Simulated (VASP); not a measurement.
# GW on SnS2

Aim: the quasiparticle gap of SnS2, and what it costs to get it. The cell is of the CdI2 type, one of the forms listed for this formula. The start joins lattice constants measured in a paper with the fractional positions of a database entry.

Main program and level: VASP 6.6.1; PBE; plane waves and PAW (Sn_d_GW, S_GW), in the first sound run; inputs show where later runs differ.

**1. Starting point**

It takes space group P-3m1 (No. 164, trigonal). The conventional cell has a = 3.646 Å, b = 3.646 Å, c = 5.893 Å, α = 90.00°, β = 90.00°, γ = 120.00°. Nearest to Sn lie 6 S at 2.58 Å. Nearest to S lie 3 Sn at 2.58 Å. Farther neighbours and most contacts between anions are not listed.

Structure file:

```cif
data_structure
_symmetry_space_group_name_H-M 'P-3m1'
_symmetry_Int_Tables_number 164
_cell_length_a 3.6456
_cell_length_b 3.6456
_cell_length_c 5.8934
_cell_angle_alpha 90.000
_cell_angle_beta 90.000
_cell_angle_gamma 120.000
_cell_volume 67.83
loop_
_atom_site_label
_atom_site_type_symbol
_atom_site_symmetry_multiplicity
_atom_site_Wyckoff_symbol
_atom_site_fract_x
_atom_site_fract_y
_atom_site_fract_z
_atom_site_occupancy
Sn1 Sn 1 a 0.00000 0.00000 0.00000 1
S1 S 2 d 0.33333 0.66667 0.25218 1
```

**2. Ground state**

The orbitals come from a self-consistent PBE run with a tight EDIFF and a narrow smearing. KPOINTS_OPT adds the bands along a path, which shows whether the mesh holds the band edges.

File INCAR:

```
SYSTEM = SnS2
PREC = Accurate
ENCUT = 330
EDIFF = 1E-08
NELM = 100
ISMEAR = 0
SIGMA = 0.01
LREAL = .FALSE.
ALGO = Normal
GGA = PE
NBANDS = 19
LORBIT = 11
LWAVE = .TRUE.
LCHARG = .FALSE.
KPAR = 8
```

File POSCAR:

```
SnS2
1.0
    3.6456000000      0.0000000000      0.0000000000
   -1.8228000000      3.1571820000      0.0000000000
    0.0000000000      0.0000000000      5.8934000000
Sn S
1 2
Direct
    0.0000000000      0.0000000000      0.0000000000
    0.3333333300      0.6666666700      0.2521773073
    0.6666666700      0.3333333300      0.7478226927
```

File KPOINTS:

```
Automatic mesh
0
Gamma
6 6 4
0 0 0
```

File KPOINTS_OPT:

```
Line mode
12
Line-mode
Reciprocal
  0.00000000   0.00000000   0.00000000 GAMMA
  0.50000000   0.00000000   0.00000000 M

  0.50000000   0.00000000   0.00000000 M
  0.33333333   0.33333333   0.00000000 K

  0.33333333   0.33333333   0.00000000 K
  0.00000000   0.00000000   0.00000000 GAMMA

  0.00000000   0.00000000   0.00000000 GAMMA
  0.00000000   0.00000000   0.50000000 A

  0.00000000   0.00000000   0.50000000 A
  0.50000000   0.00000000   0.50000000 L

  0.50000000   0.00000000   0.50000000 L
  0.33333333   0.33333333   0.50000000 H

  0.33333333   0.33333333   0.50000000 H
  0.00000000   0.00000000   0.50000000 A

  0.50000000   0.00000000   0.50000000 L
  0.50000000   0.00000000   0.00000000 M

  0.33333333   0.33333333   0.00000000 K
  0.33333333   0.33333333   0.50000000 H
```

PAW data sets: Sn_d_GW and S_GW (PBE family, release 64).

Started as:

```bash
mpirun -np 8 vasp_std
```

The log of the run:

```text
[banner, memory and clock lines left out]
running    8 mpi-ranks, on    1 nodes
 distrk:  each k-point on    1 cores,    8 groups
 distr:  one band on    1 cores,    1 groups

 POSCAR found type information on POSCAR SnS
 POSCAR found :  2 types and       3 ions
|                                                                             |
|           W    W    AA    RRRRR   N    N  II  N    N   GGGG   !!!           |
|           W    W   A  A   R    R  NN   N  II  NN   N  G    G  !!!           |
|           W    W  A    A  R    R  N N  N  II  N N  N  G       !!!           |
|           W WW W  AAAAAA  RRRRR   N  N N  II  N  N N  G  GGG   !            |
|           WW  WW  A    A  R   R   N   NN  II  N   NN  G    G                |
|           W    W  A    A  R    R  N    N  II  N    N   GGGG   !!!           |
|                                                                             |
|     For optimal performance we recommend to set                             |
|       NCORE = 2 up to number-of-cores-per-socket                            |
|     NCORE specifies how many cores store one orbital (NPAR=cpu/NCORE).      |
|     This setting can greatly improve the performance of VASP for DFT.       |
|     The default, NCORE=1 might be grossly inefficient on modern             |
|     multi-core architectures or massively parallel machines. Do your        |
|     Unfortunately you need to use the default for GW and RPA                |
|     calculations (for HF NCORE is supported but not extensively tested      |
|     yet).                                                                   |
|                                                                             |

 LDA part: xc-table for (Slater+PW92), standard interpolation
 POSCAR, INCAR and KPOINTS ok, starting setup
 FFT: planning ... GRIDC
 FFT: planning ... GRID_SOFT
 FFT: planning ... GRID
 WAVECAR not read
 entering main loop
       N       E                     dE             d eps       ncg     rms          rms(c)
DAV:   1     0.147450293410E+03    0.14745E+03   -0.89307E+03  1291   0.462E+03
DAV:   2    -0.703256693967E+00   -0.14815E+03   -0.14369E+03  1552   0.736E+02
DAV:   3    -0.132598721893E+02   -0.12557E+02   -0.12493E+02  1462   0.111E+02
DAV:   4    -0.136246606986E+02   -0.36479E+00   -0.36390E+00  1616   0.149E+01
DAV:   5    -0.136459072455E+02   -0.21247E-01   -0.21243E-01  1460   0.303E+00    0.875E+00
DAV:   6    -0.131553742258E+02    0.49053E+00   -0.10525E+00  1552   0.359E+01    0.538E+00
DAV:   7    -0.131217767921E+02    0.33597E-01   -0.26730E-01  1326   0.692E+00    0.221E+00
DAV:   8    -0.131222970384E+02   -0.52025E-03   -0.29730E-02  1248   0.501E+00    0.154E-01
DAV:   9    -0.131216825811E+02    0.61446E-03   -0.54668E-03  1282   0.196E+00    0.990E-02
DAV:  10    -0.131218332509E+02   -0.15067E-03   -0.10844E-03  1578   0.270E-01    0.396E-02
DAV:  11    -0.131218205144E+02    0.12737E-04   -0.83066E-05  1410   0.848E-02    0.129E-02
DAV:  12    -0.131218303920E+02   -0.98777E-05   -0.16498E-05  1104   0.526E-02    0.398E-03
DAV:  13    -0.131218302062E+02    0.18586E-06   -0.18062E-06  1477   0.270E-02    0.211E-03
DAV:  14    -0.131218302465E+02   -0.40307E-07   -0.35925E-07  1082   0.597E-03    0.745E-04
DAV:  15    -0.131218302318E+02    0.14731E-07   -0.62213E-08  1336   0.438E-03    0.161E-04
DAV:  16    -0.131218302174E+02    0.14306E-07   -0.83252E-09   810   0.863E-04    0.840E-05
DAV:  17    -0.131218302348E+02   -0.17352E-07   -0.11725E-09   696   0.860E-04    0.227E-05
DAV:  18    -0.131218302365E+02   -0.17144E-08   -0.64322E-10   679   0.563E-04
   1 F= -.13121830E+02 E0= -.13121830E+02  d E =-.149867E-27
 Start KPOINTS_OPT (optional k-point list driver)
k-point batch [1-24\108]
       N       E                     dE             ncg
DAV:   1    -0.762731321416E+03   -0.13836E+05     1334
DAV:   2    -0.425543382774E+04   -0.34927E+04     1549
DAV:   3    -0.455287913898E+04   -0.29745E+03     1476
DAV:   4    -0.456147514522E+04   -0.85960E+01     1602
DAV:   5    -0.456199482544E+04   -0.51968E+00     1498
DAV:   6    -0.456201834631E+04   -0.23521E-01     1528
DAV:   7    -0.456201885127E+04   -0.50496E-03     1447
DAV:   8    -0.456201886835E+04   -0.17084E-04     1480
DAV:   9    -0.456201886918E+04   -0.82524E-06     1430
DAV:  10    -0.456201886921E+04   -0.32007E-07     1216
DAV:  11    -0.456201886921E+04   -0.38199E-10      934
[...]
k-point batch [97-108\108]
       N       E                     dE             ncg
DAV:   1     0.817161107788E+04   -0.97622E+04      655
DAV:   2     0.649188769611E+04   -0.16797E+04      760
DAV:   3     0.634870062114E+04   -0.14319E+03      740
DAV:   4     0.634501084113E+04   -0.36898E+01      816
DAV:   5     0.634478197708E+04   -0.22886E+00      696
DAV:   6     0.634477202504E+04   -0.99520E-02      824
DAV:   7     0.634477190580E+04   -0.11924E-03      696
DAV:   8     0.634477190129E+04   -0.45108E-05      816
DAV:   9     0.634477190113E+04   -0.16286E-06      656
DAV:  10     0.634477190112E+04   -0.69122E-08      632
 writing wavefunctions
```

It took 15 s on 8 MPI ranks of Intel Xeon Platinum 8259CL at 2.50GHz (Skylake/Cascade Lake), shared host; peak memory 1.5 GiB.

The logs omit lines about the potential files and the build; timing stands in the text.

From OUTCAR (step 2):

```text
ion  position               nearest neighbor table
   1  0.000  0.000  0.000-   2 2.58   3 2.58   3 2.58   2 2.58   3 2.58   2 2.58
   2  0.333  0.667  0.252-   1 2.58   1 2.58   1 2.58
   3  0.667  0.333  0.748-   1 2.58   1 2.58   1 2.58

  LATTYP: Found a hexagonal cell.
 ALAT       =     3.6456000000
 C/A-ratio  =     1.6165788896

 Subroutine GETGRP returns: Found 12 space group operations
 (whereof 12 operations were pure point group operations)

The static configuration has the point symmetry D_3d.

 Found     24 irreducible k-points:

   k-points           NKPTS =     24   k-points in BZ     NKDIM =     24   number of bands    NBANDS=     19

   dimension x,y,z NGX =    24 NGY =   24 NGZ =   36
   dimension x,y,z NGXF=    48 NGYF=   48 NGZF=   72

   ENCUT  =  330.0 eV  24.25 Ry    4.92 a.u.   5.40  5.40  8.73*2*pi/ulx,y,z

   NELECT =      26.0000    total number of electrons

 k-points in reciprocal lattice and weights: Automatic mesh
   0.00000000  0.00000000  0.00000000       0.007
   0.16666667  0.00000000  0.00000000       0.042
   0.33333333 -0.00000000  0.00000000       0.042
   0.50000000 -0.00000000  0.00000000       0.021
   0.16666667  0.16666667  0.00000000       0.042
   0.33333333  0.16666667  0.00000000       0.083
   0.33333333  0.33333333  0.00000000       0.014
   0.00000000  0.00000000  0.25000000       0.014
   0.16666667  0.00000000  0.25000000       0.042
[...]
0.33333333  0.16666667  0.50000000       0.083
   0.33333333  0.33333333  0.50000000       0.014

 average (electrostatic) potential at core
       1 -76.4388       2 -89.9869       3 -89.9869

 E-fermi :   3.8366

 k-point     1 :       0.0000    0.0000    0.0000
  band No.  band energies     occupation
    ...
      9       3.1805      2.00000
     10       3.1805      2.00000
     11       3.4436      2.00000
     12       3.4436      2.00000
     13       3.7632      2.00000
     14       5.6862      0.00000
     15       7.4692      0.00000
     16       9.2276      0.00000
     17       9.2276      0.00000
     18      12.6483      0.00000
    ...

 k-point     2 :       0.1667    0.0000    0.0000
  band No.  band energies     occupation
    ...
      9       1.3115      2.00000
     10       2.4044      2.00000
     11       2.4236      2.00000
     12       3.6735      2.00000
     13       3.7310      2.00000
     14       6.6321      0.00000
     15       8.2625      0.00000
     16       9.2595      0.00000
     17       9.6835      0.00000
     18      11.6528      0.00000
    ...

 k-point     3 :       0.3333   -0.0000    0.0000
  band No.  band energies     occupation
    ...
      9      -0.1478      2.00000
     10       1.0753      2.00000
     11       1.6070      2.00000
     12       3.2924      2.00000
     13       3.5838      2.00000
     14       5.8929      0.00000
     15       8.4481      0.00000
     16       9.9283      0.00000
     17      10.0702      0.00000
     18      10.9021      0.00000
    ...

  Total        1.2032249      1.2032248      0.7333146     -0.0000000      0.0000000      0.0000000
  in kB       28.4199199     28.4199161     17.3207364     -0.0000000      0.0000000      0.0000000
  external PRESSURE =      24.7201908 kB  Pullay stress =       0.0000000 kB

  energy-cutoff  :      330.00
  volume of cell :       67.83
      direct lattice vectors                 reciprocal lattice vectors
     3.645600000  0.000000000  0.000000000     0.274303270  0.158369077  0.000000000
    -1.822800000  3.157182000  0.000000000     0.000000000  0.316738154  0.000000000
     0.000000000  0.000000000  5.893400000     0.000000000  0.000000000  0.169681338

 POSITION                                       TOTAL-FORCE (eV/Angst)
 -----------------------------------------------------------------------------------
      0.00000      0.00000      0.00000        -0.000000      0.000000      0.000000
     -0.00000      2.10479      1.48618         0.000000      0.000000      0.006113
      1.82280      1.05239      4.40722         0.000000      0.000000     -0.006113
 -----------------------------------------------------------------------------------
    total drift:                               -0.000000     -0.000000      0.000000

  FREE ENERGIE OF THE ION-ELECTRON SYSTEM (eV)
  ---------------------------------------------------
  free  energy   TOTEN  =       -13.1218302365 eV

  energy  without entropy=      -13.1218302365  energy(sigma->0) =      -13.12183024

 total charge
# of ion       s       p       d       f       tot
--------------------------------------------------
    1        0.972   0.972  10.215   0.051  12.210
    2        1.362   2.305   0.030   0.000   3.697
    3        1.362   2.305   0.030   0.000   3.697
--------------------------------------------------
tot          3.696   5.582  10.274   0.051  19.604

[... 3 further parts left out ...]
```

This step gave:

```yaml
free_energy_toten: -13.12 eV
fermi_energy: 3.837 eV
pressure: 2.472 GPa
least_gap_on_mesh_and_path: 1.376 eV
least_direct_gap_on_mesh_and_path: 1.887 eV
```

The highest empty bands on the path are converged less tightly, to about 0.1 eV. The electronic bands at the labelled points (eV, zero at the valence-band top; v1 is the highest filled band, c1 the lowest empty one):

| point | v4 | v3 | v2 | v1 | c1 | c2 | c3 | c4 |
| --- | --- | --- | --- | --- | --- | --- | --- | --- |
| Γ | -0.61 | -0.35 | -0.35 | -0.03 | 1.90 | 3.68 | 5.44 | 5.44 |
| 0.45 of the way | -1.97 | -1.70 | -0.15 | -0.13 | 2.70 | 4.61 | 6.07 | 6.08 |
| M | -2.77 | -2.50 | -1.08 | -0.29 | 1.70 | 4.44 | 5.89 | 6.04 |
| 0.45 of the way | -3.06 | -2.71 | -1.11 | -1.08 | 2.02 | 5.57 | 5.98 | 6.63 |
| K | -3.53 | -3.20 | -1.44 | -1.44 | 1.94 | 6.84 | 6.84 | 7.69 |
| 0.55 of the way | -3.01 | -1.11 | -1.00 | -0.11 | 2.81 | 5.49 | 5.56 | 6.32 |
| Γ | -0.61 | -0.35 | -0.35 | -0.03 | 1.90 | 3.68 | 5.44 | 5.44 |
| 0.55 of the way | -0.67 | -0.67 | -0.26 | -0.26 | 2.69 | 3.72 | 5.28 | 5.28 |
| A | -0.70 | -0.70 | -0.20 | -0.20 | 3.10 | 3.75 | 5.18 | 5.18 |
| 0.45 of the way | -1.57 | -1.56 | -1.35 | -0.36 | 2.45 | 5.11 | 6.24 | 6.25 |
| L | -2.33 | -1.82 | -0.75 | -0.65 | 1.44 | 4.64 | 5.47 | 6.35 |
| 0.45 of the way | -3.28 | -2.47 | -0.59 | -0.43 | 2.19 | 5.05 | 5.93 | 6.11 |
| H | -4.06 | -3.58 | -0.36 | -0.36 | 2.97 | 5.25 | 5.25 | 7.00 |
| 0.45 of the way | -2.76 | -1.91 | -0.80 | -0.78 | 2.70 | 5.36 | 6.28 | 6.35 |
| A | -0.70 | -0.70 | -0.20 | -0.20 | 3.10 | 3.75 | 5.18 | 5.18 |
| jump to L | -2.33 | -1.82 | -0.75 | -0.65 | 1.44 | 4.64 | 5.47 | 6.35 |
| 0.45 of the way | -2.41 | -2.31 | -0.71 | -0.49 | 1.40 | 4.57 | 6.12 | 6.39 |
| M | -2.77 | -2.50 | -1.08 | -0.29 | 1.70 | 4.44 | 5.89 | 6.04 |
| jump to K | -3.53 | -3.20 | -1.44 | -1.44 | 1.94 | 6.84 | 6.84 | 7.69 |
| 0.45 of the way | -3.79 | -3.37 | -0.97 | -0.97 | 2.35 | 6.10 | 6.10 | 7.41 |
| H | -4.06 | -3.58 | -0.36 | -0.36 | 2.97 | 5.25 | 5.25 | 7.00 |

Of the projections kept (Sn, S), the largest for each band there; the rest of the weight can lie on other orbitals:

| point | v4 | v3 | v2 | v1 | c1 | c2 | c3 | c4 |
| --- | --- | --- | --- | --- | --- | --- | --- | --- |
| Γ | S 0.80 | S 0.90 | S 0.90 | S 0.90 | S 0.52 | Sn 0.60 | Sn 0.73 | Sn 0.73 |
| M | S 0.78 | S 0.69 | S 0.86 | S 0.90 | Sn 0.51 | Sn 0.56 | S 0.63 | Sn 0.60 |
| K | S 0.68 | S 0.64 | S 0.91 | S 0.91 | S 0.51 | S 0.61 | S 0.61 | Sn 0.51 |
| Γ | S 0.80 | S 0.90 | S 0.90 | S 0.90 | S 0.52 | Sn 0.60 | Sn 0.73 | Sn 0.73 |
| A | S 0.81 | S 0.81 | S 0.89 | S 0.89 | S 0.54 | Sn 0.63 | Sn 0.75 | Sn 0.75 |
| L | S 0.67 | S 0.76 | S 0.88 | S 0.91 | Sn 0.51 | S 0.62 | Sn 0.62 | Sn 0.50 |

The electronic bands as a text plot (rows in eV, shown from -7.1 to 5.2 only):

```
    4.9 |    +             ++        +++++ ++        +  +
    4.4 |  ++ ++++                  +     +           +  ++++
    3.9 |++                  +++++++                   ++
    3.4 |
    2.9 |  ++            ++++    +++++        +++++++++++      ++
    2.4 | +  +          +    +  +     ++     +                +
    1.8 |+    ++++++++++      ++        +  ++              +++
    1.3 |                                ++              ++
    0.8 |
    0.3 |
   -0.2 |*********      ****************     ****     ***  **   *
   -0.7 |**   **  *    *   **********   ******   ***********  **
   -1.2 | **    *******  **      *  ****              *     **
   -1.8 |   **      * ***   *     **********       ******
   -2.3 |  * ****          **        *  *** *     * **   ****
   -2.8 |     ******* **  **          *    ***   * * *     **
   -3.3 |   *      ********            *      * *** *        ***
   -3.8 |    **    ** ***                    **** **         ****
   -4.3 |      ****                     **   ** **         **
   -4.8 |                        *****    ***         *****
   -5.3 |                       *     *             **
   -5.9 |*****           *******       *           *
   -6.4 |     **        *               *        **
   -6.9 |       ********                 ********        ********
         Γ      M    K        Γ   A       L    H       A|L M|K  H
```

The cell has a gap of 1.38 eV on mesh and path and a pressure of +2.5 GPa, which holds the misfit of the given cell and coordinates with this functional, and any error of cutoff, mesh and data sets. Spin-orbit coupling is left out, which can shift or reorder these edges.

[end of part 1 of 4]

[Lines on the potential files, build, host, timing and source positions are cut from VASP's logs without a mark.]

[Logs are printed without paths, hosts, clocks, repeated set-up lines and the standing remarks that a program may print on its own settings, such as how far it seeks lower states.]

[Hosts, paths, dates, database ids (printed as entryN), source tags and the programs' standing remarks are cut or masked in the printed files.]

[Pressures printed for these runs are not shown converged in the cutoff: they can be off by several GPa and have the wrong sign.]

[In band tables of VASP the shares of atoms and orbitals are scaled to a sum of 1 inside the atoms' spheres.]
